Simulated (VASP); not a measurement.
# LiPb (R-3m) in VASP: further runs

LiPb is run at these levels: r2SCAN; tasks: single point.

Everything below comes from runs of VASP 6.6.1. Logs are shortened: lines on timing, memory, paths and dates and some standing lists are left out, and cuts for length are marked.

## Step 1: The cell of the first run

The structure is trigonal, space group R-3m (No. 166). Conventional cell: a = 4.987 Å, b = 4.987 Å, c = 6.497 Å, α = 90.00°, β = 90.00°, γ = 120.00°. Within 4.0 Å of Li (site symmetry -3m) lie 8 Pb at 3.08 to 3.25 Å and 6 Li at 3.60 Å. Pb (site symmetry -3m) has 8 Li at 3.08 to 3.25 Å and 6 Pb at 3.60 Å within 4.0 Å.

## Step 2: Single point, r2SCAN (strain +0.000 along x and y, +0.050 along z)

Contents of POSCAR:

```
LiPb
1.0
    2.4935002839      1.4396230601      2.1658035000
   -2.4935002839      1.4396230601      2.1658035000
    0.0000000000     -2.8792461203      2.1658035000
Li Pb
1 1
Direct
    0.5000000000      0.5000000000      0.5000000000
    0.0000000000      0.0000000000      0.0000000000
```

Contents of INCAR.step1:

```
SYSTEM = LiPb
PREC     = Accurate       ! precision mode
ENCUT    = 520            ! plane-wave cutoff, eV
ISMEAR   = 0              ! smearing method
SIGMA    = 0.15           ! smearing width, eV
LREAL    = .False.        ! projectors in reciprocal space
LASPH    = .True.         ! aspherical terms in the spheres
NELM     = 100            ! most SCF steps
NBANDS   = 16             ! bands
GGA      = PE             ! functional
ALGO     = Normal         ! electronic algorithm
EDIFF    = 1E-4           ! SCF threshold, eV
LWAVE    = .True.         ! write WAVECAR
LCHARG   = .False.        ! write CHGCAR
```

Contents of INCAR.step2:

```
SYSTEM = LiPb
PREC     = Accurate       ! precision mode
ENCUT    = 520            ! plane-wave cutoff, eV
EDIFF    = 1E-7           ! SCF threshold, eV
ISMEAR   = 0              ! smearing method
SIGMA    = 0.15           ! smearing width, eV
LREAL    = .False.        ! projectors in reciprocal space
LASPH    = .True.         ! aspherical terms in the spheres
NELM     = 100            ! most SCF steps
ALGO     = Normal         ! electronic algorithm
ISIF     = 2              ! what is computed and relaxed
LWAVE    = .False.        ! write WAVECAR
LCHARG   = .True.         ! write CHGCAR
METAGGA  = R2SCAN         ! meta-GGA
LMIXTAU  = .True.       
LELF     = .True.         ! ELF
LVHAR    = .True.       
NBANDS   = 16             ! bands
ISTART   = 1
```

Contents of KPOINTS:

```
Automatic mesh
0
Gamma
  12 12 12
  0 0 0
```

Potentials or basis: VASP PAW PBE potentials, release 64 (Li_sv, Pb_d).

Started as:

```console
cat potpaw_PBE.64/Li_sv/POTCAR potpaw_PBE.64/Pb_d/POTCAR > POTCAR
cp INCAR.step1 INCAR
mpirun -np 1 vasp_std > vasp.out
cp INCAR.step2 INCAR
mpirun -np 1 vasp_std > vasp.out
```

OUTCAR:

```text
SYSTEM = LiPb
   PREC = Accurate
   ENCUT = 520
   EDIFF = 1E-7
   ISMEAR = 0
   LREAL = .False.
   LASPH = .True.
   NELM = 100
   ISIF = 2
   METAGGA = R2SCAN
   ISTART = 1

 ion  position               nearest neighbor table
   1  0.500  0.500  0.500-   2 3.08   2 3.08   2 3.08   2 3.08   2 3.08   2 3.08   2 3.25   2 3.25

   2  0.000  0.000  0.000-   1 3.08   1 3.08   1 3.08   1 3.08   1 3.08   1 3.08   1 3.25   1 3.25

  LATTYP: Found a trigonal (rhomboedric) cell.
 ALAT       =     3.6028825989
 COS(alpha) =     0.0420372584

  Lattice vectors:

 A1 = (   2.4935002839,   1.4396230601,   2.1658035000)
 A2 = (  -2.4935002839,   1.4396230601,   2.1658035000)
 A3 = (   0.0000000000,  -2.8792461203,   2.1658035000)

Analysis of symmetry for initial positions (statically):
=====================================================================
 Subroutine PRICEL returns:
 Original cell was already a primitive cell.

 Routine SETGRP: Setting up the symmetry group for a
 trigonal (rhombohedral) supercell.

 Subroutine GETGRP returns: Found 12 space group operations
 (whereof 12 operations were pure point group operations)
 out of a pool of 12 trial point group operations.

The static configuration has the point symmetry D_3d.

Analysis of symmetry for dynamics (positions and initial velocities):
=====================================================================
 Subroutine PRICEL returns:
 Original cell was already a primitive cell.

 Routine SETGRP: Setting up the symmetry group for a
 trigonal (rhombohedral) supercell.

 Subroutine GETGRP returns: Found 12 space group operations
 (whereof 12 operations were pure point group operations)
 out of a pool of 12 trial point group operations.

The dynamic configuration has the point symmetry D_3d.

 Subroutine INISYM returns: Found 12 space group operations
 (whereof 12 operations are pure point group operations),
 and found     1 'primitive' translations

----------------------------------------------------------------------------------------

                                     Primitive cell

  volume of cell :      46.6475

  direct lattice vectors                    reciprocal lattice vectors
     2.493500284  1.439623060  2.165803500     0.200521333  0.115771045  0.153907468
    -2.493500284  1.439623060  2.165803500    -0.200521333  0.115771045  0.153907468
     0.000000000 -2.879246120  2.165803500     0.000000000 -0.231542091  0.153907468

  length of vectors
     3.602882599  3.602882599  3.602882599     0.278027424  0.278027424  0.278027424

  position of ions in fractional coordinates (direct lattice)
     0.500000000  0.500000000  0.500000000
     0.000000000  0.000000000  0.000000000

  ion indices of the primitive-cell ions
   primitive index   ion index
                 1           1
                 2           2

----------------------------------------------------------------------------------------

 KPOINTS: Automatic mesh

Automatic generation of k-mesh.
 Grid dimensions read from file:
 generate k-points for:   12   12   12

 Generating k-lattice:

  Cartesian coordinates                     Fractional coordinates (reciprocal lattice)
     0.016710111  0.009647587  0.012825622     0.083333333  0.000000000  0.000000000
    -0.016710111  0.009647587  0.012825622     0.000000000  0.083333333  0.000000000
     0.000000000 -0.019295174  0.012825622     0.000000000  0.000000000  0.083333333

  Length of vectors
     0.023168952  0.023168952  0.023168952

  Shift w.r.t. Gamma in fractional coordinates (k-lattice)
     0.000000000  0.000000000  0.000000000

 Subroutine IBZKPT returns following result:
 ===========================================

 Found    189 irreducible k-points:

 Following reciprocal coordinates:
            Coordinates               Weight
  0.000000  0.000000  0.000000      1.000000
  0.083333  0.000000  0.000000      6.000000
  0.166667  0.000000  0.000000      6.000000
  0.250000  0.000000  0.000000      6.000000
  0.333333  0.000000  0.000000      6.000000
  0.416667  0.000000  0.000000      6.000000
[... 16 lines left out ...]
  0.500000  0.166667  0.000000     12.000000
 -0.416667  0.166667 -0.000000     12.000000
 [... further k-points ...]
   k-points           NKPTS =    189   k-points in BZ     NKDIM =    189   number of bands    NBANDS=     16
   number of dos      NEDOS =    301   number of ions     NIONS =      2
   total plane-waves  NPLWV =  21952
   dimension x,y,z NGX =    28 NGY =   28 NGZ =   28
   dimension x,y,z NGXF=    56 NGYF=   56 NGZF=   56
   ions per type =               1   1
   NGX,Y,Z   is equivalent  to a cutoff of  12.92, 12.92, 12.92 a.u.
   NGXF,Y,Z  is equivalent  to a cutoff of  25.84, 25.84, 25.84 a.u.
 SYSTEM =  LiPb
   PREC   = accura    normal or accurate (medium, high low for compatibility)
   ISTART =      1    job   : 0-new  1-cont  2-samecut
   ICHARG =      0    charge: 1-file 2-atom 10-const
   ISPIN  =      1    spin polarized calculation?
   LNONCOLLINEAR =      F non collinear calculations
   LSORBIT =      F    spin-orbit coupling
   LASPH  =      T    aspherical Exc in radial PAW
   ENCUT  =  520.0 eV  38.22 Ry    6.18 a.u.   6.70  6.70  6.70*2*pi/ulx,y,z
   NELM   =    100;   NELMIN=  2; NELMDL=  0     # of ELM steps
   EDIFF  = 0.1E-06   stopping-criterion for ELM
   LREAL  =      F    real-space projection
   EDIFFG = 0.1E-05   stopping-criterion for IOM
   NSW    =      0    number of steps for IOM
   IBRION =     -1    ionic relax: 0-MD 1-quasi-New 2-CG
   NFREE  =      0    steps in history (QN), initial steepest desc. (CG)
   ISIF   =      2    stress and relaxation
   ISYM   =      2    0-nonsym 1-usesym 2-fastsym
   POTIM  = 0.5000    time-step for ionic-motion
   TEBEG  =    0.0;   TEEND  =   0.0 temperature during run
   PSTRESS=    0.0 pullay stress
   NELECT =      17.0000    total number of electrons
   NUPDOWN=      -1.0000    fix difference up-down
   EMIN   =  10.00;   EMAX   =-10.00  energy-range for DOS
   EFERMI =   0.00;   METHOD = LEGACY
   ISMEAR =     0;   SIGMA  =   0.15  broadening in eV -4-tet -1-fermi 0-gaus
   EFERMI_NEDOS =   21; number of points for ismear=-14 and -15
   IALGO  =     38    algorithm
   IMIX   =      4    mixing-type and parameters
     AMIX     =   0.40;   BMIX     =  1.00
     AMIX_MAG =   1.60;   BMIX_MAG =  1.00
  volume/ion in A,a.u.               =      23.32       157.40
  Fermi-wavevector in a.u.,A,eV,Ry     =   1.169360  2.209770 18.604650  1.367403
  Thomas-Fermi vector in A             =   2.305834
   LORBIT       =      0    0 simple, 1 ext, 2 COOP (PROOUT), +10 PAW based schemes
   METAGGA = R2SCAN    functional components
   LHFCALC =     F    Hartree Fock is set to
   AEXX    =    0.0000 exact exchange contribution
   IVDW    =     0    specifies the selected vdW correction
   LEPSILON=     F    determine dielectric tensor
   LRPA    =     F    only Hartree local field effects (RPA)
 non-spin polarized calculation
 Gauss-broadening in eV      SIGMA  =   0.15
  energy-cutoff  :      520.00
  volume of cell :       46.65
 maximum number of plane-waves:      1271
   NGX = 13   NGY = 13   NGZ = 13

 number of electron      17.0000002 magnetization

 Free energy of the ion-electron system (eV)
  ---------------------------------------------------
  ext. energy  EPLUGINS =         0.00000000
  ---------------------------------------------------
  free energy    TOTEN  =       -59.30044518 eV

  energy without entropy =      -59.29101851  energy(sigma->0) =      -59.29573185

 E-fermi :   5.0656     XC(G=0):  -9.9476

 val. band max:        5.0540357623   @ k =   0.5000   0.2500   0.0000
 cond. band min:       5.0656958655   @ k =  -0.2500   0.5000   0.0833
 fundamental gap:      0.0116601032
 Fermi energy:         5.0656257799

 k-point     1 :       0.0000    0.0000    0.0000
  band No.  band energies     occupation
      1     -43.4873      2.00000
      2     -12.3817      2.00000
      3     -12.3817      2.00000
      4     -12.1600      2.00000
      5     -12.1600      2.00000
      6     -12.1543      2.00000
[... 8 lines left out ...]
     15      18.4989      0.00000
     16      18.4989      0.00000

 k-point     2 :       0.0833    0.0000    0.0000
  band No.  band energies     occupation
      1     -43.4872      2.00000
      2     -12.3808      2.00000
      3     -12.3679      2.00000
      4     -12.1649      2.00000
      5     -12.1624      2.00000
      6     -12.1562      2.00000
[... 8 lines left out ...]
     15      17.8792      0.00000
     16      18.3580      0.00000

 k-point     3 :       0.1667    0.0000    0.0000
  band No.  band energies     occupation
      1     -43.4870      2.00000
      2     -12.3784      2.00000
      3     -12.3306      2.00000
      4     -12.1782      2.00000
      5     -12.1742      2.00000
      6     -12.1562      2.00000
[... 8 lines left out ...]
     15      16.6227      0.00000
     16      17.8382      0.00000

 k-point     4 :       0.2500    0.0000    0.0000
  band No.  band energies     occupation
      1     -43.4868      2.00000
      2     -12.3752      2.00000
      3     -12.2800      2.00000
      4     -12.1964      2.00000
      5     -12.1914      2.00000
      6     -12.1548      2.00000
[... 8 lines left out ...]
     15      16.3227      0.00000
     16      17.3963      0.00000

 k-point     5 :       0.3333    0.0000    0.0000
  band No.  band energies     occupation
      1     -43.4865      2.00000
      2     -12.3721      2.00000
      3     -12.2314      2.00000
      4     -12.2143      2.00000
      5     -12.2072      2.00000
      6     -12.1531      2.00000
[... 8 lines left out ...]
     15      16.0083      0.00000
     16      16.4013      0.00000

 k-point     6 :       0.4167    0.0000    0.0000
  band No.  band energies     occupation
      1     -43.4864      2.00000
      2     -12.3698      2.00000
      3     -12.2273      2.00000
      4     -12.2239      2.00000
      5     -12.1914      2.00000
      6     -12.1516      2.00000
[... 8 lines left out ...]
     15      15.3408      0.00000
     16      15.5283      0.00000
[... 267 lines left out ...]
 k-point    21 :       0.3333    0.1667    0.0000
  band No.  band energies     occupation
      1     -43.4863      2.00000
      2     -12.3381      2.00000
      3     -12.2360      2.00000
      4     -12.2106      2.00000
      5     -12.2034      2.00000
      6     -12.1700      2.00000
[... 8 lines left out ...]
     15      16.0418      0.00000
     16      18.9611      0.00000

 k-point    22 :       0.4167    0.1667    0.0000
  band No.  band energies     occupation
      1     -43.4862      2.00000
      2     -12.3352      2.00000
      3     -12.2492      2.00000
      4     -12.2219      2.00000
      5     -12.1737      2.00000
      6     -12.1634      2.00000
[... 8 lines left out ...]
     15      15.9463      0.00000
     16      18.2918      0.00000

 k-point    23 :       0.5000    0.1667    0.0000
  band No.  band energies     occupation
      1     -43.4861      2.00000
      2     -12.3343      2.00000
      3     -12.2534      2.00000
      4     -12.2266      2.00000
      5     -12.1708      2.00000
      6     -12.1529      2.00000
[... 8 lines left out ...]
     15      16.4328      0.00000
     16      17.4358      0.00000

 k-point    24 :      -0.4167    0.1667   -0.0000
  band No.  band energies     occupation
      1     -43.4862      2.00000
      2     -12.3353      2.00000
      3     -12.2474      2.00000
      4     -12.2222      2.00000
      5     -12.1742      2.00000
      6     -12.1639      2.00000
[... 8 lines left out ...]
     15      16.6706      0.00000
     16      17.1479      0.00000

 [... further k-points ...]

------------------------ aborting loop because EDIFF is reached ----------------------------------------

  FORCE on cell =-STRESS in cart. coord.  units (eV):
  Direction    XX          YY          ZZ          XY          YZ          ZX
  --------------------------------------------------------------------------------------
  -------------------------------------------------------------------------------------
  Total       -0.3156774     -0.3156774     -0.8143877      0.0000000      0.0000000      0.0000000
  in kB      -10.8424046    -10.8424046    -27.9713402      0.0000000      0.0000000      0.0000000
  external PRESSURE =     -16.5520498 kB  Pullay stress =       0.0000000 kB

 VOLUME and BASIS-vectors are now :
 -----------------------------------------------------------------------------
  energy-cutoff  :      520.00
  volume of cell :       46.65
      direct lattice vectors                 reciprocal lattice vectors
     2.493500284  1.439623060  2.165803500     0.200521333  0.115771045  0.153907468
    -2.493500284  1.439623060  2.165803500    -0.200521333  0.115771045  0.153907468
     0.000000000 -2.879246120  2.165803500     0.000000000 -0.231542091  0.153907468

 POSITION                                       TOTAL-FORCE (eV/Angst)
 -----------------------------------------------------------------------------------
      0.00000     -0.00000      3.24871        -0.000000     -0.000000      0.000000
      0.00000      0.00000      0.00000         0.000000      0.000000     -0.000000
 -----------------------------------------------------------------------------------
    total drift:                               -0.000000     -0.000000      0.000000

  FREE ENERGIE OF THE ION-ELECTRON SYSTEM (eV)
  ---------------------------------------------------
  free  energy   TOTEN  =       -59.3004451835 eV

  energy  without entropy=      -59.2910185098  energy(sigma->0) =      -59.29573185
```

Wall time 6.8 min (1 thread of Oxide Virtual Turin-like, shared host); peak memory 0.23 GiB.

Results:

| Quantity | Value |
| --- | --- |
| Free energy | -59.3004 eV |
| Band gap on the k mesh | zero (an odd number of electrons rules out a gap without spin polarisation) |

Caveat: the cell differs from its parent crystal (strain +0.000 along x and y, +0.050 along z); the cutoff is under 1.25 times the usual one of these potentials, so pressure, stress and relaxed cells hold a basis-set (Pulay) error; the PAW data sets were made with another functional, which shifts forces and pressure a little; spin-orbit coupling is left out, which moves the levels of the heavy elements.

## Step 3: Single point, r2SCAN (strain +0.050 along x and y, -0.025 along z)

Contents of POSCAR:

```
LiPb
1.0
    2.6181752981      1.5116042131      2.0111032500
   -2.6181752981      1.5116042131      2.0111032500
    0.0000000000     -3.0232084263      2.0111032500
Li Pb
1 1
Direct
    0.5000000000      0.5000000000      0.5000000000
    0.0000000000      0.0000000000      0.0000000000
```

Contents of INCAR.step1:

```
SYSTEM = LiPb
ALGO = Normal
EDIFF = 1E-4
ENCUT = 520
GGA = PE
ISMEAR = 0
LASPH = .True.
LCHARG = .False.
LREAL = .False.
LWAVE = .True.
NBANDS = 16
NELM = 60
PREC = Accurate
SIGMA = 0.15
```

Contents of INCAR.step2:

```
SYSTEM = LiPb
ALGO = Normal
EDIFF = 1E-6
ENCUT = 520
ISIF = 2
ISMEAR = 0
ISTART = 1
LASPH = .True.
LCHARG = .False.
LMIXTAU = .True.
LREAL = .False.
LWAVE = .False.
METAGGA = R2SCAN
NBANDS = 16
NELM = 60
PREC = Accurate
SIGMA = 0.15
```

Contents of KPOINTS:

```
k-points
0
Gamma
  12 12 12
  0 0 0
```

Potentials or basis: VASP PAW PBE potentials, release 64 (Li_sv, Pb_d).

Started as:

```console
cat potpaw_PBE.64/Li_sv/POTCAR potpaw_PBE.64/Pb_d/POTCAR > POTCAR
cp INCAR.step1 INCAR
mpirun -np 1 vasp_std > vasp.out
cp INCAR.step2 INCAR
mpirun -np 1 vasp_std > vasp.out
```

It took 7.3 min on 1 thread of Oxide Virtual Turin-like, shared host; peak memory 0.23 GiB.

It converged, with:

- Free energy: -59.2862 eV
- Band gap on the k mesh: zero (an odd number of electrons rules out a gap without spin polarisation)

Levels at points of the mesh, in eV from the Fermi level:
| k point | band 7 | band 8 | band 9 | band 10 | band 11 | band 12 |
| --- | --- | --- | --- | --- | --- | --- |
| (0.00, 0.00, 0.00) | -10.70 | 2.00 | 2.51 | 2.51 | 5.63 | 6.59 |
| (0.50, 0.00, 0.00) | -9.23 | -3.92 | 4.30 | 4.55 | 6.05 | 7.77 |
| (0.50, 0.50, 0.00) | -7.64 | -2.86 | -2.58 | 2.59 | 6.06 | 8.75 |
| (0.50, 0.50, 0.50) | -6.17 | -0.81 | -0.81 | -0.39 | 2.67 | 2.67 |

Caveat: the cell differs from its parent crystal (strain +0.050 along x and y, -0.025 along z); the cutoff is under 1.25 times the usual one of these potentials, so pressure, stress and relaxed cells hold a basis-set (Pulay) error; the PAW data sets were made with another functional, which shifts forces and pressure a little; spin-orbit coupling is left out, which moves the levels of the heavy elements.

The gap in the log of VASP goes by the Fermi energy; the results here count the filled bands.